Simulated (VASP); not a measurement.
# YTe (I4/mmm) in VASP: further runs, part 3 of 3

VASP 6.6.1. Earlier steps stand in the parts before.

## 4. Electric field gradients, PBEsol (equal xx and yy strain of +2 %)

File INCAR:

```
  PREC = Accurate
  ENCUT = 520
  EDIFF = 1E-8
  ISMEAR = -1
  SIGMA = 0.05
  LREAL = F
  LASPH = T
  NELM = 60
  ALGO = Normal
  ISIF = 2
  LWAVE = F
  LCHARG = F
  GGA = PS
  LEFG = T
  NBANDS = 16
```

File KPOINTS:

```
regular mesh
0
Gamma
  12 12 12
```

File POSCAR:

```
YTe
1.0
    0.0000000000      3.1084500000      3.0475000000
    3.1084500000      0.0000000000      3.0475000000
    3.1084500000      3.1084500000      0.0000000000
Y Te
1 1
Direct
    0.0000000000      0.0000000000      0.0000000000
    0.5000000000      0.5000000000      0.5000000000
```

Potentials or basis: VASP PAW PBE potentials, release 64 (Y_sv, Te).

Run with:

```console
$ cat potpaw_PBE.64/Y_sv/POTCAR potpaw_PBE.64/Te/POTCAR > POTCAR
$ mpirun -np 1 vasp_std > vasp.out
```

OUTCAR:

```text
PREC = Accurate
   ENCUT = 520
   EDIFF = 1E-8
   ISMEAR = -1
   LREAL = F
   LASPH = T
   NELM = 60
   ISIF = 2
   GGA = PS

 ion  position               nearest neighbor table
   1  0.000  0.000  0.000-   2 3.05   2 3.05   2 3.11   2 3.11   2 3.11   2 3.11
   2  0.500  0.500  0.500-   1 3.05   1 3.05   1 3.11   1 3.11   1 3.11   1 3.11

  LATTYP: Found a body centered tetragonal cell.
 ALAT       =     4.3960121480
 C/A-ratio  =     1.3864838847

  Lattice vectors:

 A1 = (   0.0000000000,  -3.1084500000,  -3.0475000000)
 A2 = (   0.0000000000,   3.1084500000,  -3.0475000000)
 A3 = (   3.1084500000,   0.0000000000,   3.0475000000)

Analysis of symmetry for initial positions (statically):
=====================================================================
 Subroutine PRICEL returns:
 Original cell was already a primitive cell.
[... 646 lines left out ...]
  energy-cutoff  :      520.00
  volume of cell :       58.89
      direct lattice vectors                 reciprocal lattice vectors
     0.000000000  3.108450000  3.047500000    -0.160851872  0.160851872  0.164068909
     3.108450000  0.000000000  3.047500000     0.160851872 -0.160851872  0.164068909
     3.108450000  3.108450000  0.000000000     0.160851872  0.160851872 -0.164068909

 POSITION                                       TOTAL-FORCE (eV/Angst)
 -----------------------------------------------------------------------------------
      0.00000      0.00000      0.00000         0.000000      0.000000      0.000000
      3.10845      3.10845      3.04750         0.000000     -0.000000      0.000000
 -----------------------------------------------------------------------------------
    total drift:                                0.000000     -0.000000     -0.000000

  FREE ENERGIE OF THE ION-ELECTRON SYSTEM (eV)
  ---------------------------------------------------
  free  energy   TOTEN  =       -13.0666768895 eV

  energy  without entropy=      -13.0589077335  energy(sigma->0) =      -13.06279231

 Electric field gradients (V/A^2)
---------------------------------------------------------------------
 ion       V_xx      V_yy      V_zz      V_xy      V_xz      V_yz
---------------------------------------------------------------------
   1       7.575     7.575   -15.150     0.000     0.000     0.000
   2      13.998    13.998   -27.995     0.000     0.000     0.000
---------------------------------------------------------------------

 Electric field gradients after diagonalization (V/A^2)
 (convention: |V_zz| > |V_xx| > |V_yy|)
----------------------------------------------------------------------
 ion       V_xx      V_yy      V_zz     asymmetry (V_yy - V_xx)/ V_zz
----------------------------------------------------------------------
   1       7.575     7.575   -15.150       0.000
   2      13.998    13.997   -27.995       0.000
----------------------------------------------------------------------

           NMR quadrupolar parameters

 Cq : quadrupolar parameter    Cq=e*Q*V_zz/h
 eta: asymmetry parameters     (V_yy - V_xx)/ V_zz
 Q  : nuclear electric quadrupole moment in mb (millibarn)
----------------------------------------------------------------------
 ion       Cq(MHz)       eta       Q (mb)
----------------------------------------------------------------------
   1      -0.037       0.000       1.000
   2      -0.068       0.000       1.000
----------------------------------------------------------------------
```

OSZICAR:

```text
N       E                     dE             d eps       ncg     rms          rms(c)
DAV:   1     0.547334746614E+02    0.54733E+02   -0.74968E+03  5216   0.935E+02
DAV:   2    -0.104824369894E+02   -0.65216E+02   -0.62030E+02  7064   0.190E+02
DAV:   3    -0.135081569833E+02   -0.30257E+01   -0.30056E+01  7256   0.312E+01
DAV:   4    -0.136085577677E+02   -0.10040E+00   -0.10034E+00  7168   0.557E+00
DAV:   5    -0.136099999461E+02   -0.14422E-02   -0.14421E-02  7136   0.592E-01    0.213E+01
DAV:   6    -0.131366715314E+02    0.47333E+00   -0.62054E-01  6072   0.433E+00    0.154E+01
DAV:   7    -0.130855372478E+02    0.51134E-01   -0.46464E-01  7152   0.374E+00    0.331E+00
DAV:   8    -0.130675266410E+02    0.18011E-01   -0.11623E-01  5744   0.200E+00    0.334E-01
DAV:   9    -0.130668600911E+02    0.66655E-03   -0.56092E-03  6224   0.492E-01    0.238E-01
DAV:  10    -0.130666843747E+02    0.17572E-03   -0.59172E-04  6744   0.136E-01    0.177E-01
DAV:  11    -0.130666770107E+02    0.73640E-05   -0.77975E-05  6192   0.669E-02    0.586E-02
DAV:  12    -0.130666771192E+02   -0.10857E-06   -0.10340E-05  6768   0.217E-02    0.445E-02
DAV:  13    -0.130666770732E+02    0.46036E-07   -0.56632E-06  8672   0.142E-02    0.173E-02
DAV:  14    -0.130666770839E+02   -0.10670E-07   -0.49712E-07  6312   0.466E-03    0.616E-03
DAV:  15    -0.130666769027E+02    0.18116E-06   -0.11217E-07  7688   0.180E-03    0.119E-03
DAV:  16    -0.130666768880E+02    0.14698E-07   -0.45731E-09  4400   0.346E-04    0.745E-04
DAV:  17    -0.130666768895E+02   -0.14327E-08   -0.12231E-09  3176   0.216E-04
   1 F= -.13066677E+02 E0= -.13062792E+02  d E =-.776916E-02
```

stdout:

```text
POSCAR found type information on POSCAR Y Te
 POSCAR found :  2 types and       2 ions
 scaLAPACK will be used
 -----------------------------------------------------------------------------
|                                                                             |
|                                                                             |
|     You enforced a specific xc type in the INCAR file but a different       |
|     I HOPE YOU KNOW WHAT YOU ARE DOING!                                     |
|                                                                             |
 -----------------------------------------------------------------------------

 LDA part: xc-table for (Slater+PW92), standard interpolation
 POSCAR, INCAR and KPOINTS ok, starting setup
 FFT: planning ... GRIDC
 FFT: planning ... GRID_SOFT
 FFT: planning ... GRID
 WAVECAR not read
 entering main loop
ion   1

ion   2
```

It took 84 s on 1 thread of Intel Xeon Platinum 8559C (Emerald Rapids), shared host; peak memory 0.33 GiB.

What came out:

| Property | Result |
| --- | --- |
| Free energy | -13.0667 eV |
| Pressure | -2.8 GPa |
| Band gap on the k mesh | zero (an odd number of electrons rules out a gap without spin polarisation) |
| Largest electric field gradient by atom | Y -15.2; Te -28.0 V/Å² |

Stress tensor (GPa, compression positive):
```
-3.74  0.00  0.00
 0.00 -3.74  0.00
 0.00  0.00 -0.94
```

Electric field gradients, principal values (V/Å²):
| atom | least | middle | greatest (by size) |
| --- | --- | --- | --- |
| 1 Y | 7.575 | 7.575 | -15.150 |
| 2 Te | 13.997 | 13.998 | -27.995 |

Caveat: the cell differs from its parent crystal (equal xx and yy strain of +2 %); without QUAD_EFG the Cq values of the log hold for a quadrupole moment of 1 mb, not for the nuclei; the PAW data sets were made with another functional, which shifts forces and pressure a little; spin-orbit coupling is left out, which moves the levels of the heavy elements.

## 5. The runs side by side

| cell | gap on the mesh (eV) | pressure (GPa) |
| --- | --- | --- |
| a = 4.331, b = 4.331, c = 4.310 Å, angles 60.2, 60.2, 59.7°, 2 atoms | none | -1.1 |
| a = 4.331, b = 4.331, c = 4.353 Å, angles 59.8, 59.8, 60.3°, 2 atoms | none | -1.7 |
| a = 4.353, b = 4.353, c = 4.396 Å, angles 59.7, 59.7, 60.7°, 2 atoms | none | -2.8 |

Alike in all rows: task electric field gradients; level PBEsol; potentials or basis VASP PAW PBE potentials, release 64 (Y_sv, Te); no spin polarisation; k mesh 12 × 12 × 12; cutoff (eV) 520; smearing fermi-dirac 0.05 eV.

Caveats: the PAW data sets were made with another functional, which shifts forces and pressure a little; spin-orbit coupling is left out, which moves the levels of the heavy elements.

Total energies depend on the potentials used, so only differences within one code and one set of settings carry meaning.
